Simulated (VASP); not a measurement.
MnO2 (rutile): computed properties

All values below come from LDA (Ceperley-Alder, Perdew-Zunger), VASP's LDA PAW potentials (set 64) (plane waves; VASP).

```json
{
  "space_group": "P4_2/mnm (136)",
  "cell": "a = b = 4.3333 Å, c = 2.7835 Å, α = β = γ = 90.00°",
  "volume_per_atom": "8.71 Å³/atom",
  "band gap (over mesh and band path)": "none (metal, semimetal or under 0.01 eV)",
  "cell_moment": "0.00 μB",
  "band_gap_with_spin_orbit_coupling": "none (metallic)",
  "density": "5.52 g/cm³"
}
```

```
CELL_PARAMETERS angstrom
      4.33329     0.00000     0.00000
      0.00000     4.33329     0.00000
      0.00000     0.00000     2.78352
ATOMIC_POSITIONS crystal
  Mn 0.00000 0.00000 0.00000
  Mn 0.50000 0.50000 0.50000
  O  0.30178 0.30178 0.00000
  O  0.80178 0.19822 0.50000
  O  0.19822 0.80178 0.50000
  O  0.69822 0.69822 0.00000
```
Starting moments (μB, in the order of the record's atoms Mn Mn O O O O): 2.1 -2.1 0.0 0.0 0.0 0.0.

Measured: a 4.398 Å (computed value off by -1.5 %), c 2.873 Å (computed value off by -3.1 %), as given by Zenji Hiroi, Progress in Solid State Chemistry (2015), arXiv:1503.02262. The calculation is for a static lattice, while the measured a, c hold thermal and zero-point effects, which are part of the difference.

The compound is MnO2 in the rutile structure. It was relaxed first, which changed the volume by -6 %. Symmetry was kept, so distortions that lower it aren't found.
